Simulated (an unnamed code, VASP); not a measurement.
# Cross-check of AgBr between VASP and the unnamed code, part 2 of 3

Wanted: the spread between two codes on one cell, functional and k mesh.  The cell is taken from a series of runs on this material, whose earlier steps may have relaxed or scaled it; both programs get it as it stands.

VASP 6.6.1 and the unnamed code.

So far: Starting point; the unnamed code: dielectric response, PBEsol.

### 3. VASP: dielectric response, PBEsol

Level of this step: PBEsol; plane waves and PAW (Ag, Br) (VASP).

The same cell, functional and mesh now go to VASP, with its own data sets and cutoff.

Lines of VASP's logs that name or quote its potential files are left out.

Contents of INCAR:

```
SYSTEM = AgBr
PREC = Accurate
ENCUT = 400
EDIFF = 1E-08
NELM = 100
ISMEAR = 0
SIGMA = 0.01
LREAL = .FALSE.
ALGO = Normal
GGA = PS
NBANDS = 15
LORBIT = 11
LWAVE = .FALSE.
LCHARG = .FALSE.
KPAR = 2
ISIF = 2
LEPSILON = .TRUE.
```

Contents of POSCAR:

```
AgBr
1.0
    0.0000000000      2.8701500000      2.8701500000
    2.8701500000      0.0000000000      2.8701500000
    2.8701500000      2.8701500000      0.0000000000
Ag Br
1 1
Direct
    0.0000000000      0.0000000000      0.0000000000
    0.5000000000      0.5000000000      0.5000000000
```

Contents of KPOINTS:

```
Automatic mesh
0
Gamma
8 8 8
0 0 0
```

The projector-augmented-wave data sets are Ag and Br (PBE family, release 64).

Command:

```bash
> mpirun -np 2 vasp_std
```

Log:

```text
[banner, memory and clock lines left out]
running    2 mpi-ranks, on    1 nodes
 distrk:  each k-point on    1 cores,    2 groups
 distr:  one band on    1 cores,    1 groups

 POSCAR found type information on POSCAR AgBr
 POSCAR found :  2 types and       2 ions
|                                                                             |
|               ----> ADVICE to this user running VASP <----                  |
|                                                                             |
|     You enforced a specific xc type in the INCAR file but a different       |
|     [... a line on the potential file left out ...]
|     I HOPE YOU KNOW WHAT YOU ARE DOING!                                     |
|                                                                             |

 LDA part: xc-table for (Slater+PW92), standard interpolation
 POSCAR, INCAR and KPOINTS ok, starting setup
 FFT: planning ... GRIDC
 FFT: planning ... GRID_SOFT
 FFT: planning ... GRID
 WAVECAR not read
 entering main loop
       N       E                     dE             d eps       ncg     rms          rms(c)
DAV:   1     0.742392431978E+02    0.74239E+02   -0.73775E+03   966   0.854E+02
DAV:   2    -0.341017753458E+01   -0.77649E+02   -0.73281E+02  1059   0.192E+02
DAV:   3    -0.580713706000E+01   -0.23970E+01   -0.23927E+01  1045   0.352E+01
DAV:   4    -0.581833741083E+01   -0.11200E-01   -0.11200E-01  1129   0.267E+00
DAV:   5    -0.581844660126E+01   -0.10919E-03   -0.10919E-03  1038   0.254E-01    0.633E+00
DAV:   6    -0.569265840888E+01    0.12579E+00   -0.28217E-01   982   0.748E+00    0.411E+00
DAV:   7    -0.568975041707E+01    0.29080E-02   -0.50441E-02   940   0.154E+00    0.175E+00
DAV:   8    -0.568901007263E+01    0.74034E-03   -0.32744E-03  1066   0.605E-01    0.274E-01
DAV:   9    -0.568896325549E+01    0.46817E-04   -0.38480E-04  1066   0.250E-01    0.410E-02
DAV:  10    -0.568896976012E+01   -0.65046E-05   -0.22690E-05  1073   0.667E-02    0.190E-02
DAV:  11    -0.568897299993E+01   -0.32398E-05   -0.65770E-06  1031   0.209E-02    0.584E-03
DAV:  12    -0.568897267089E+01    0.32904E-06   -0.67810E-07  1080   0.784E-03    0.208E-03
DAV:  13    -0.568897266876E+01    0.21244E-08   -0.16793E-07  1031   0.276E-03    0.633E-04
DAV:  14    -0.568897266472E+01    0.40473E-08   -0.55784E-09   694   0.484E-04
   1 F= -.56889727E+01 E0= -.56889727E+01  d E =-.835417E-60
 Linear response reoptimize wavefunctions to high precision
DAV:   1    -0.568897265896E+01    0.57537E-08   -0.20535E-09   932   0.537E-04
DAV:   2    -0.568897265907E+01   -0.11050E-09   -0.46031E-10   575   0.132E-04
DAV:   3    -0.568897265900E+01    0.72077E-10   -0.23057E-11   519   0.341E-05
 Linear response G [H, r] |phi>, progress :
  Direction:   1
       N       E                     dE             d eps       ncg     rms
RMM:   1    -0.828923735296E+02   -0.82892E+02   -0.20993E+01  1949   0.685E+01
RMM:   2    -0.751782428863E+02    0.77141E+01   -0.40866E+00  1407   0.133E+01
RMM:   3    -0.751910390118E+02   -0.12796E-01   -0.29253E-02  1448   0.108E+00
RMM:   4    -0.751914011787E+02   -0.36217E-03   -0.29974E-04  1514   0.127E-01
RMM:   5    -0.751914191398E+02   -0.17961E-04    0.16559E-05  1540   0.189E-02
RMM:   6    -0.751914217031E+02   -0.25633E-05    0.20838E-06  1558   0.308E-03
RMM:   7    -0.751914218756E+02   -0.17252E-06   -0.29997E-06  1452   0.640E-04
RMM:   8    -0.751914219272E+02   -0.51577E-07   -0.92504E-06  1177   0.243E-04
RMM:   9    -0.751914214449E+02    0.48229E-06   -0.29099E-06   896   0.192E-04
RMM:  10    -0.751914214192E+02    0.25665E-07    0.13521E-05   860   0.191E-04
RMM:  11    -0.751914213442E+02    0.75047E-07    0.70427E-06   795   0.191E-04
RMM:  12    -0.751914213356E+02    0.86203E-08   -0.30950E-06   730   0.191E-04
 Linear response G [H, r] |phi>, progress :
  Direction:   2
       N       E                     dE             d eps       ncg     rms
RMM:   1    -0.828799861382E+02   -0.82880E+02   -0.38837E+01  1885   0.668E+01
RMM:   2    -0.790330457285E+02    0.38469E+01   -0.29735E+00  1392   0.115E+01
RMM:   3    -0.790433320452E+02   -0.10286E-01   -0.21855E-02  1445   0.954E-01
RMM:   4    -0.790435579198E+02   -0.22587E-03   -0.31944E-04  1508   0.110E-01
RMM:   5    -0.790435636957E+02   -0.57759E-05   -0.41497E-06  1542   0.161E-02
RMM:   6    -0.790435639250E+02   -0.22931E-06    0.11717E-06  1552   0.263E-03
RMM:   7    -0.790435639497E+02   -0.24623E-07   -0.14262E-05  1413   0.565E-04
RMM:   8    -0.790435639477E+02    0.19213E-08   -0.17316E-05  1125   0.236E-04
RMM:   9    -0.790435641808E+02   -0.23302E-06   -0.95597E-06   879   0.196E-04
RMM:  10    -0.790435641658E+02    0.14986E-07   -0.40775E-05   837   0.195E-04
RMM:  11    -0.790435641129E+02    0.52898E-07   -0.48524E-05   781   0.196E-04
RMM:  12    -0.790435641216E+02   -0.87432E-08   -0.50704E-05   715   0.196E-04
 Linear response G [H, r] |phi>, progress :
  Direction:   3
       N       E                     dE             d eps       ncg     rms
RMM:   1    -0.774895706724E+02   -0.77490E+02    0.33350E+01  1802   0.671E+01
RMM:   2    -0.715097190156E+02    0.59799E+01   -0.32806E+00  1398   0.117E+01
RMM:   3    -0.715215744120E+02   -0.11855E-01   -0.29673E-02  1431   0.975E-01
RMM:   4    -0.715217978215E+02   -0.22341E-03   -0.47033E-04  1475   0.111E-01
[...]
RMM:  12    -0.715217993523E+02    0.10888E-08   -0.73417E-06   619   0.154E-04
 Linear response to external field (no local field effect), progress :
  Direction:   1
       N       E                     dE             d eps       ncg     rms          rms(c)
RMM:   1    -0.737919752130E+00   -0.73792E+00   -0.33486E+00  1802   0.343E+00
RMM:   2    -0.782650145420E+00   -0.44730E-01   -0.11840E-02  1418   0.564E-01
RMM:   3    -0.782832390004E+00   -0.18224E-03   -0.19089E-04  1413   0.662E-02
RMM:   4    -0.782835236201E+00   -0.28462E-05   -0.40731E-06  1434   0.923E-03
RMM:   5    -0.782835264167E+00   -0.27966E-07   -0.11424E-07  1366   0.155E-03
RMM:   6    -0.782835265832E+00   -0.16650E-08   -0.87727E-09  1120   0.262E-04
 change of polarisation eV/A/(eV/A) component  1 :     1.566     0.548     0.080
 dielectric tensor                  component  1 :     6.991     2.097     0.305
 Linear response to external field (no local field effect), progress :
  Direction:   2
       N       E                     dE             d eps       ncg     rms          rms(c)
RMM:   1    -0.828563453111E+00   -0.82856E+00   -0.37580E+00  1808   0.358E+00
RMM:   2    -0.877620178395E+00   -0.49057E-01   -0.12889E-02  1411   0.576E-01
RMM:   3    -0.877794780159E+00   -0.17460E-03   -0.21064E-04  1432   0.657E-02
RMM:   4    -0.877797887561E+00   -0.31074E-05   -0.44142E-06  1448   0.869E-03
RMM:   5    -0.877797909419E+00   -0.21858E-07   -0.11962E-07  1373   0.144E-03
RMM:   6    -0.877797911145E+00   -0.17261E-08   -0.11227E-08  1131   0.239E-04
 change of polarisation eV/A/(eV/A) component  2 :     0.548     1.756    -0.026
 dielectric tensor                  component  2 :     2.097     7.718    -0.099
 Linear response to external field (no local field effect), progress :
  Direction:   3
       N       E                     dE             d eps       ncg     rms          rms(c)
RMM:   1    -0.543393638029E+00   -0.54339E+00   -0.21707E+00  1742   0.302E+00
RMM:   2    -0.566718561239E+00   -0.23325E-01   -0.88886E-03  1407   0.485E-01
RMM:   3    -0.566860111338E+00   -0.14155E-03   -0.14966E-04  1413   0.556E-02
RMM:   4    -0.566861918654E+00   -0.18073E-05   -0.36394E-06  1429   0.780E-03
RMM:   5    -0.566861943120E+00   -0.24465E-07   -0.11799E-07  1302   0.137E-03
RMM:   6    -0.566861943988E+00   -0.86787E-09    0.71886E-10  1002   0.245E-04
 change of polarisation eV/A/(eV/A) component  3 :     0.080    -0.026     1.134
 dielectric tensor                  component  3 :     0.305    -0.099     5.338
 Linear response to external field, progress :
  Direction:   1
       N       E                     dE             d eps       ncg     rms          rms(c)
RMM:   1    -0.703974853181E+00   -0.70397E+00   -0.30993E+00  3557   0.333E+00
RMM:   2    -0.742330417869E+00   -0.38356E-01   -0.11168E-02  2866   0.536E-01    0.131E+00
RMM:   3    -0.716833950117E+00    0.25496E-01   -0.24305E-02  2754   0.763E-01    0.687E-01
RMM:   4    -0.728701923001E+00   -0.11868E-01   -0.19537E-02  2796   0.713E-01    0.144E-01
RMM:   5    -0.737639792516E+00   -0.89379E-02   -0.50251E-04  2868   0.151E-01    0.188E-02
RMM:   6    -0.737868105713E+00   -0.22831E-03   -0.15173E-05  2864   0.235E-02    0.774E-03
RMM:   7    -0.738271802865E+00   -0.40370E-03   -0.24361E-06  2891   0.111E-02    0.260E-03
RMM:   8    -0.738323576825E+00   -0.51774E-04   -0.21951E-07  2878   0.312E-03    0.398E-04
RMM:   9    -0.738327167100E+00   -0.35903E-05   -0.34319E-08  3019   0.701E-04    0.131E-04
RMM:  10    -0.738326942980E+00    0.22412E-06   -0.18742E-07  2507   0.206E-04    0.212E-05
RMM:  11    -0.738327021377E+00   -0.78398E-07    0.21785E-08  1403   0.370E-05    0.813E-06
 change of polarisation eV/A/(eV/A) component  1 :     1.406     0.387     0.119
 dielectric tensor                  component  1 :     6.380     1.483     0.455
 Linear response to external field, progress :
  Direction:   2
       N       E                     dE             d eps       ncg     rms          rms(c)
RMM:   1    -0.702961382350E+00   -0.70296E+00   -0.30891E+00  3578   0.335E+00
RMM:   2    -0.742329953151E+00   -0.39369E-01   -0.11221E-02  2866   0.542E-01    0.131E+00
RMM:   3    -0.716831960542E+00    0.25498E-01   -0.24302E-02  2753   0.764E-01    0.687E-01
RMM:   4    -0.728701373081E+00   -0.11869E-01   -0.19540E-02  2800   0.713E-01    0.144E-01
RMM:   5    -0.737642451813E+00   -0.89411E-02   -0.50243E-04  2874   0.151E-01    0.188E-02
RMM:   6    -0.737869524884E+00   -0.22707E-03   -0.15134E-05  2868   0.235E-02    0.772E-03
RMM:   7    -0.738272661036E+00   -0.40314E-03   -0.24316E-06  2894   0.111E-02    0.260E-03
RMM:   8    -0.738324144476E+00   -0.51483E-04   -0.20973E-07  2886   0.311E-03    0.398E-04
RMM:   9    -0.738327927534E+00   -0.37831E-05   -0.25242E-08  3009   0.700E-04    0.131E-04
RMM:  10    -0.738327711176E+00    0.21636E-06   -0.10516E-07  2524   0.206E-04    0.210E-05
RMM:  11    -0.738327796616E+00   -0.85440E-07    0.65292E-09  1423   0.386E-05    0.807E-06
 change of polarisation eV/A/(eV/A) component  2 :     0.382     1.406    -0.030
 dielectric tensor                  component  2 :     1.462     6.380    -0.117
 Linear response to external field, progress :
  Direction:   3
       N       E                     dE             d eps       ncg     rms          rms(c)
RMM:   1    -0.702940556888E+00   -0.70294E+00   -0.30889E+00  3578   0.335E+00
RMM:   2    -0.742328254522E+00   -0.39388E-01   -0.11228E-02  2866   0.542E-01    0.131E+00
RMM:   3    -0.716827322565E+00    0.25501E-01   -0.24346E-02  2752   0.764E-01    0.687E-01
RMM:   4    -0.728697142301E+00   -0.11870E-01   -0.19559E-02  2799   0.713E-01    0.144E-01
RMM:   5    -0.737642054723E+00   -0.89449E-02   -0.50265E-04  2872   0.151E-01    0.188E-02
RMM:   6    -0.737868147669E+00   -0.22609E-03   -0.15094E-05  2862   0.235E-02    0.772E-03
RMM:   7    -0.738272038962E+00   -0.40389E-03   -0.24360E-06  2890   0.111E-02    0.260E-03
RMM:   8    -0.738323711131E+00   -0.51672E-04   -0.20179E-07  2887   0.311E-03    0.398E-04
RMM:   9    -0.738327367692E+00   -0.36566E-05   -0.22965E-09  3029   0.699E-04    0.131E-04
RMM:  10    -0.738327142383E+00    0.22531E-06    0.28817E-08  2517   0.206E-04    0.211E-05
RMM:  11    -0.738327223880E+00   -0.81497E-07    0.26824E-08  1417   0.386E-05    0.806E-06
 change of polarisation eV/A/(eV/A) component  3 :     0.109     0.231     1.406
 dielectric tensor                  component  3 :     0.418     0.883     6.380
 Born effective charges drift removed
```

Hardware: 2 MPI ranks of Intel Xeon Platinum 8488C (Sapphire Rapids), shared host.

From OUTCAR (step 3):

```text
ion  position               nearest neighbor table
   1  0.000  0.000  0.000-   2 2.87   2 2.87   2 2.87   2 2.87   2 2.87   2 2.87
   2  0.500  0.500  0.500-   1 2.87   1 2.87   1 2.87   1 2.87   1 2.87   1 2.87

  LATTYP: Found a face centered cubic cell.
 ALAT       =     5.7403000000

 Subroutine GETGRP returns: Found 48 space group operations
 (whereof 48 operations were pure point group operations)

The static configuration has the point symmetry O_h .

 Found     29 irreducible k-points:

   k-points           NKPTS =     29   k-points in BZ     NKDIM =     29   number of bands    NBANDS=     15

   dimension x,y,z NGX =    28 NGY =   28 NGZ =   28
   dimension x,y,z NGXF=    56 NGYF=   56 NGZF=   56

   ENCUT  =  400.0 eV  29.40 Ry    5.42 a.u.   6.62  6.62  6.62*2*pi/ulx,y,z

   NELECT =      18.0000    total number of electrons

 k-points in reciprocal lattice and weights: Automatic mesh
   0.00000000  0.00000000  0.00000000       0.002
   0.12500000  0.00000000  0.00000000       0.016
   0.25000000  0.00000000  0.00000000       0.016
   0.37500000  0.00000000  0.00000000       0.016
   0.50000000  0.00000000  0.00000000       0.008
   0.12500000  0.12500000  0.00000000       0.012
   0.25000000  0.12500000  0.00000000       0.047
   0.37500000  0.12500000  0.00000000       0.047
   0.50000000  0.12500000  0.00000000       0.047
[...]
-0.37500000  0.50000000  0.12500000       0.023
  -0.25000000  0.50000000  0.25000000       0.012

 average (electrostatic) potential at core
       1 -73.6817       2 -62.0499

  Total       -0.5519063     -0.5519063     -0.5519063      0.0000000      0.0000000     -0.0000000
  in kB      -18.6995924    -18.6995924    -18.6995924      0.0000000      0.0000000     -0.0000000
  external PRESSURE =     -18.6995924 kB  Pullay stress =       0.0000000 kB

  energy-cutoff  :      400.00
  volume of cell :       47.29
      direct lattice vectors                 reciprocal lattice vectors
     0.000000000  2.870150000  2.870150000    -0.174206923  0.174206923  0.174206923
     2.870150000  0.000000000  2.870150000     0.174206923 -0.174206923  0.174206923
     2.870150000  2.870150000  0.000000000     0.174206923  0.174206923 -0.174206923

 POSITION                                       TOTAL-FORCE (eV/Angst)
 -----------------------------------------------------------------------------------
      0.00000      0.00000      0.00000        -0.000000      0.000000     -0.000000
      2.87015      2.87015      2.87015         0.000000     -0.000000      0.000000
 -----------------------------------------------------------------------------------
    total drift:                                0.000000      0.000000      0.000000

 MACROSCOPIC STATIC DIELECTRIC TENSOR (including local field effects in DFT)
 ------------------------------------------------------
           6.380267     0.000000     0.000000
          -0.000000     6.380267     0.000000
          -0.000000     0.000000     6.380267
 ------------------------------------------------------

 PIEZOELECTRIC TENSOR (including local field effects)  for field in x, y, z        (C/m^2)
          XX          YY          ZZ          XY          YZ          ZX
  --------------------------------------------------------------------------------
  x     0.00000     0.00000     0.00000     0.00000     0.00000     0.00000
  y     0.00000     0.00000     0.00000     0.00000     0.00000     0.00000
  z     0.00000     0.00000     0.00000     0.00000     0.00000     0.00000

 BORN EFFECTIVE CHARGES (including local field effects) (in |e|, cummulative output)
 ---------------------------------------------------------------------------------
 ion    1
    1     1.52284     0.00000     0.00000
    2     0.00000     1.52284     0.00000
    3     0.00000     0.00000     1.52284
 ion    2
    1    -1.52284     0.00000     0.00000
    2     0.00000    -1.52284     0.00000
    3     0.00000     0.00000    -1.52284
```

Energies printed during the response cycles are not total energies of the cell. The dielectric response converges more slowly with the mesh than energies do, so tensor and charges may still move on a finer one.

(Part 2 of 3 ends here.)

[Lines on the potential files, build, host, timing and source positions are cut from VASP's logs without a mark.]

[Logs are printed without paths, hosts, clocks, repeated set-up lines and the standing remarks that a program may print on its own settings, such as how far it seeks lower states.]

[Hosts, paths, dates, database ids (printed as entryN), source tags and the programs' standing remarks are cut or masked in the printed files.]
